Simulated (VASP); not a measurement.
# SnS2 (P-3m1) in VASP: single point with PBEsol

Aim: the single point of SnS2 with PBEsol.

All numbers are computed with VASP 6.6.1; they aren't measurements. Logs are shortened: lines on timing, memory, paths and dates and some standing lists are left out, and cuts for length are marked.

### Step 1. The cell of the first run

The structure is trigonal, space group P-3m1 (No. 164). Conventional cell: a = 3.639 Å, b = 3.639 Å, c = 5.868 Å, α = 90.00°, β = 90.00°, γ = 120.00°. Within 3.4 Å of Sn (site symmetry -3m) lie 6 S at 2.57 Å. S (site symmetry 3m) has 3 Sn at 2.57 Å within 3.4 Å.

### Step 2. Single point, PBEsol

The input, INCAR:

```
SYSTEM = SnS2
PREC = Accurate
ENCUT = 500
EDIFF = 1E-6
ISMEAR = 0
SIGMA = 0.01
LREAL = .FALSE.
LASPH = .TRUE.
NELM = 120
ALGO = Normal
ISIF = 2
LWAVE = .FALSE.
LCHARG = .TRUE.
GGA = PS
LELF = .TRUE.
LVHAR = .TRUE.
NBANDS = 20
GGA_COMPAT = .FALSE.
LUSENCCL = .FALSE.
```

The input, KPOINTS:

```
Automatic mesh
0
G
  6 6 4
  0 0 0
```

The input, POSCAR:

```
SnS2
1.0
    3.6390000000      0.0000000000      0.0000000000
   -1.8195000000      3.1514664444      0.0000000000
    0.0000000000      0.0000000000      5.8680000000
Sn S
1 2
Direct
    0.0000000000      0.0000000000      0.0000000000
    0.3333333333      0.6666666667      0.2515150703
    0.6666666667      0.3333333333      0.7484849297
```

Potentials or basis: VASP PAW PBE potentials, release 64 (Sn_d, S).

Launch:

```sh
cat potpaw_PBE.64/Sn_d/POTCAR potpaw_PBE.64/S/POTCAR > POTCAR
mpirun -np 1 vasp_std > vasp.out
```

OUTCAR:

```text
SYSTEM = SnS2
   PREC = Accurate
   ENCUT = 500
   EDIFF = 1E-6
   ISMEAR = 0
   LREAL = .FALSE.
   LASPH = .TRUE.
   NELM = 120
   ISIF = 2
   GGA = PS

 ion  position               nearest neighbor table
   1  0.000  0.000  0.000-   2 2.57   3 2.57   3 2.57   2 2.57   3 2.57   2 2.57
   2  0.333  0.667  0.252-   1 2.57   1 2.57   1 2.57
   3  0.667  0.333  0.748-   1 2.57   1 2.57   1 2.57

  LATTYP: Found a hexagonal cell.
 ALAT       =     3.6390000000
 C/A-ratio  =     1.6125309151

  Lattice vectors:

 A1 = (   3.6390000000,   0.0000000000,   0.0000000000)
 A2 = (  -1.8195000000,   3.1514664444,   0.0000000000)
 A3 = (   0.0000000000,   0.0000000000,   5.8680000000)

Analysis of symmetry for initial positions (statically):
=====================================================================
 Subroutine PRICEL returns:
 Original cell was already a primitive cell.

 Routine SETGRP: Setting up the symmetry group for a
 hexagonal supercell.

 Subroutine GETGRP returns: Found 12 space group operations
 (whereof 12 operations were pure point group operations)
 out of a pool of 24 trial point group operations.

The static configuration has the point symmetry D_3d.

Analysis of symmetry for dynamics (positions and initial velocities):
=====================================================================
 Subroutine PRICEL returns:
 Original cell was already a primitive cell.

 Routine SETGRP: Setting up the symmetry group for a
 hexagonal supercell.

 Subroutine GETGRP returns: Found 12 space group operations
 (whereof 12 operations were pure point group operations)
 out of a pool of 24 trial point group operations.

The dynamic configuration has the point symmetry D_3d.

 Subroutine INISYM returns: Found 12 space group operations
 (whereof 12 operations are pure point group operations),
 and found     1 'primitive' translations

----------------------------------------------------------------------------------------

                                     Primitive cell

  volume of cell :      67.2953

  direct lattice vectors                    reciprocal lattice vectors
     3.639000000  0.000000000  0.000000000     0.274800769  0.158656298 -0.000000000
    -1.819500000  3.151466444  0.000000000     0.000000000  0.317312596  0.000000000
     0.000000000  0.000000000  5.868000000     0.000000000 -0.000000000  0.170415815

  length of vectors
     3.639000000  3.639000000  5.868000000     0.317312596  0.317312596  0.170415815

  position of ions in fractional coordinates (direct lattice)
     0.000000000  0.000000000  0.000000000
     0.333333333  0.666666667  0.251515070
     0.666666667  0.333333333  0.748484930

  ion indices of the primitive-cell ions
   primitive index   ion index
                 1           1
                 2           2
                 3           3

----------------------------------------------------------------------------------------

 KPOINTS: Automatic mesh

Automatic generation of k-mesh.
 Grid dimensions read from file:
 generate k-points for:    6    6    4

 Generating k-lattice:

  Cartesian coordinates                     Fractional coordinates (reciprocal lattice)
     0.045800128  0.026442716 -0.000000000     0.166666667  0.000000000  0.000000000
     0.000000000  0.052885433  0.000000000     0.000000000  0.166666667  0.000000000
     0.000000000 -0.000000000  0.042603954     0.000000000  0.000000000  0.250000000

  Length of vectors
     0.052885433  0.052885433  0.042603954

  Shift w.r.t. Gamma in fractional coordinates (k-lattice)
     0.000000000  0.000000000  0.000000000

 Subroutine IBZKPT returns following result:
 ===========================================

 Found     24 irreducible k-points:

 Following reciprocal coordinates:
            Coordinates               Weight
  0.000000  0.000000  0.000000      1.000000
  0.166667  0.000000  0.000000      6.000000
  0.333333  0.000000  0.000000      6.000000
  0.500000  0.000000  0.000000      3.000000
  0.166667  0.166667  0.000000      6.000000
  0.333333  0.166667  0.000000     12.000000
[... 16 lines left out ...]
  0.333333  0.166667  0.500000     12.000000
  0.333333  0.333333  0.500000      2.000000
   k-points           NKPTS =     24   k-points in BZ     NKDIM =     24   number of bands    NBANDS=     20
   number of dos      NEDOS =    301   number of ions     NIONS =      3
   total plane-waves  NPLWV =  37632
   dimension x,y,z NGX =    28 NGY =   28 NGZ =   48
   dimension x,y,z NGXF=    56 NGYF=   56 NGZF=   96
   ions per type =               1   2
   NGX,Y,Z   is equivalent  to a cutoff of  12.79, 12.79, 13.60 a.u.
   NGXF,Y,Z  is equivalent  to a cutoff of  25.58, 25.58, 27.20 a.u.
 SYSTEM =  SnS2
   PREC   = accura    normal or accurate (medium, high low for compatibility)
   ISTART =      0    job   : 0-new  1-cont  2-samecut
   ICHARG =      2    charge: 1-file 2-atom 10-const
   ISPIN  =      1    spin polarized calculation?
   LNONCOLLINEAR =      F non collinear calculations
   LSORBIT =      F    spin-orbit coupling
   LASPH  =      T    aspherical Exc in radial PAW
   ENCUT  =  500.0 eV  36.75 Ry    6.06 a.u.   6.63  6.63 10.70*2*pi/ulx,y,z
   NELM   =    120;   NELMIN=  2; NELMDL= -5     # of ELM steps
   EDIFF  = 0.1E-05   stopping-criterion for ELM
   LREAL  =      F    real-space projection
   EDIFFG = 0.1E-04   stopping-criterion for IOM
   NSW    =      0    number of steps for IOM
   IBRION =     -1    ionic relax: 0-MD 1-quasi-New 2-CG
   NFREE  =      0    steps in history (QN), initial steepest desc. (CG)
   ISIF   =      2    stress and relaxation
   ISYM   =      2    0-nonsym 1-usesym 2-fastsym
   POTIM  = 0.5000    time-step for ionic-motion
   TEBEG  =    0.0;   TEEND  =   0.0 temperature during run
   PSTRESS=    0.0 pullay stress
   NELECT =      26.0000    total number of electrons
   NUPDOWN=      -1.0000    fix difference up-down
   EMIN   =  10.00;   EMAX   =-10.00  energy-range for DOS
   EFERMI =   0.00;   METHOD = LEGACY
   ISMEAR =     0;   SIGMA  =   0.01  broadening in eV -4-tet -1-fermi 0-gaus
   EFERMI_NEDOS =   21; number of points for ismear=-14 and -15
   IALGO  =     38    algorithm
   IMIX   =      4    mixing-type and parameters
     AMIX     =   0.40;   BMIX     =  1.00
     AMIX_MAG =   1.60;   BMIX_MAG =  1.00
  volume/ion in A,a.u.               =      22.43       151.38
  Fermi-wavevector in a.u.,A,eV,Ry     =   1.192352  2.253218 19.343434  1.421702
  Thomas-Fermi vector in A             =   2.328392
   LORBIT       =      0    0 simple, 1 ext, 2 COOP (PROOUT), +10 PAW based schemes
   GGA     = PS    functional components
   LHFCALC =     F    Hartree Fock is set to
   AEXX    =    0.0000 exact exchange contribution
   IVDW    =     0    specifies the selected vdW correction
   LEPSILON=     F    determine dielectric tensor
   LRPA    =     F    only Hartree local field effects (RPA)
 non-spin polarized calculation
 Gauss-broadening in eV      SIGMA  =   0.01
  energy-cutoff  :      500.00
  volume of cell :       67.30
 maximum number of plane-waves:      1737
 NGX is ok and might be reduce to    28
   NGX = 13   NGY = 13   NGZ = 21

 number of electron      26.0000007 magnetization

 Free energy of the ion-electron system (eV)
  ---------------------------------------------------
  ext. energy  EPLUGINS =         0.00000000
  ---------------------------------------------------
  free energy    TOTEN  =       -14.26024073 eV

  energy without entropy =      -14.26024073  energy(sigma->0) =      -14.26024073

 E-fermi :   4.7857     XC(G=0):  -9.8673

 val. band max:        4.7268711872   @ k =   0.0000   0.0000   0.0000
 cond. band min:       6.1070364963   @ k =   0.5000   0.0000   0.2500
 fundamental gap:      1.3801653091
 Fermi energy:         4.7857154976

 k-point     1 :       0.0000    0.0000    0.0000
  band No.  band energies     occupation
      1     -16.1240      2.00000
      2     -16.1240      2.00000
      3     -16.0798      2.00000
      4     -16.0504      2.00000
      5     -16.0504      2.00000
      6      -9.1324      2.00000
[... 12 lines left out ...]
     19      14.2425      0.00000
     20      14.2425      0.00000

 k-point     2 :       0.1667    0.0000    0.0000
  band No.  band energies     occupation
      1     -16.1422      2.00000
      2     -16.1084      2.00000
      3     -16.0688      2.00000
      4     -16.0590      2.00000
      5     -16.0484      2.00000
      6      -8.8181      2.00000
[... 12 lines left out ...]
     19      13.5795      0.00000
     20      14.4987      0.00000

 k-point     3 :       0.3333    0.0000    0.0000
  band No.  band energies     occupation
      1     -16.1847      2.00000
      2     -16.0911      2.00000
      3     -16.0832      2.00000
      4     -16.0335      2.00000
      5     -16.0299      2.00000
      6      -7.9575      2.00000
[... 12 lines left out ...]
     19      14.0059      0.00000
     20      15.0986      0.00000

 k-point     4 :       0.5000    0.0000    0.0000
  band No.  band energies     occupation
      1     -16.2070      2.00000
      2     -16.0916      2.00000
      3     -16.0893      2.00000
      4     -16.0185      2.00000
      5     -16.0136      2.00000
      6      -7.1645      2.00000
[... 12 lines left out ...]
     19      15.0567      0.00000
     20      15.7192      0.00000

 k-point     5 :       0.1667    0.1667    0.0000
  band No.  band energies     occupation
      1     -16.1627      2.00000
      2     -16.1043      2.00000
      3     -16.0702      2.00000
      4     -16.0564      2.00000
      5     -16.0302      2.00000
      6      -8.2235      2.00000
[... 12 lines left out ...]
     19      12.2341      0.00000
     20      15.4172      0.00000
[... 353 lines left out ...]
      6      -7.0549      2.00000
[... 12 lines left out ...]
     19      15.2753      0.00000
     20      16.2636      0.00000

 k-point    22 :       0.1667    0.1667    0.5000
  band No.  band energies     occupation
      1     -16.1630      2.00000
      2     -16.1043      2.00000
      3     -16.0703      2.00000
      4     -16.0563      2.00000
      5     -16.0301      2.00000
      6      -8.0533      2.00000
[... 12 lines left out ...]
     19      13.3124      0.00000
     20      14.3564      0.00000

 k-point    23 :       0.3333    0.1667    0.5000
  band No.  band energies     occupation
      1     -16.1841      2.00000
      2     -16.1074      2.00000
      3     -16.0776      2.00000
      4     -16.0356      2.00000
      5     -16.0168      2.00000
      6      -7.1440      2.00000
[... 12 lines left out ...]
     19      13.8094      0.00000
     20      14.9255      0.00000

 k-point    24 :       0.3333    0.3333    0.5000
  band No.  band energies     occupation
      1     -16.1482      2.00000
      2     -16.1482      2.00000
      3     -16.0502      2.00000
      4     -16.0502      2.00000
      5     -16.0249      2.00000
      6      -6.5642      2.00000
[... 12 lines left out ...]
     19      14.3084      0.00000
     20      14.3108      0.00000

------------------------ aborting loop because EDIFF is reached ----------------------------------------

  FORCE on cell =-STRESS in cart. coord.  units (eV):
  Direction    XX          YY          ZZ          XY          YZ          ZX
  --------------------------------------------------------------------------------------
  -------------------------------------------------------------------------------------
  Total        0.3362109      0.3362109      0.2124036      0.0000000      0.0000000     -0.0000000
  in kB        8.0045623      8.0045623      5.0569388      0.0000000      0.0000000     -0.0000000
  external PRESSURE =       7.0220211 kB  Pullay stress =       0.0000000 kB

 VOLUME and BASIS-vectors are now :
 -----------------------------------------------------------------------------
  energy-cutoff  :      500.00
  volume of cell :       67.30
      direct lattice vectors                 reciprocal lattice vectors
     3.639000000  0.000000000  0.000000000     0.274800769  0.158656298 -0.000000000
    -1.819500000  3.151466444  0.000000000     0.000000000  0.317312596  0.000000000
     0.000000000  0.000000000  5.868000000     0.000000000 -0.000000000  0.170415815

 POSITION                                       TOTAL-FORCE (eV/Angst)
 -----------------------------------------------------------------------------------
      0.00000      0.00000      0.00000        -0.000000      0.000000      0.000000
     -0.00000      2.10098      1.47589         0.000000     -0.000000     -0.006517
      1.81950      1.05049      4.39211         0.000000      0.000000      0.006517
 -----------------------------------------------------------------------------------
    total drift:                               -0.000000     -0.000000     -0.000000

  FREE ENERGIE OF THE ION-ELECTRON SYSTEM (eV)
  ---------------------------------------------------
  free  energy   TOTEN  =       -14.2602407281 eV

  energy  without entropy=      -14.2602407281  energy(sigma->0) =      -14.26024073
```

Wall time 43 s (1 × NVIDIA H100 80GB with 1 thread of AMD EPYC 7R13 (Zen 3), shared host); peak memory 1.2 GiB.

Results:

```
Free energy            : -14.2602 eV
Pressure               : 0.7 GPa
Largest force          : 0.007 eV/Å
Band gap on the k mesh : 1.38 eV (least direct gap 1.84 eV)
```

Forces in eV/Å, atoms in the order of the input:
```
Sn   0.000  0.000  0.000
S    0.000  0.000 -0.007
S    0.000  0.000  0.007
```

Caveat: the PAW data sets were made with another functional, which shifts forces and pressure a little; spin-orbit coupling is left out, which moves the levels of the heavy elements; this functional lacks dispersion, which binds layers or chains, so the pressure and a relaxed spacing across them are unreliable.
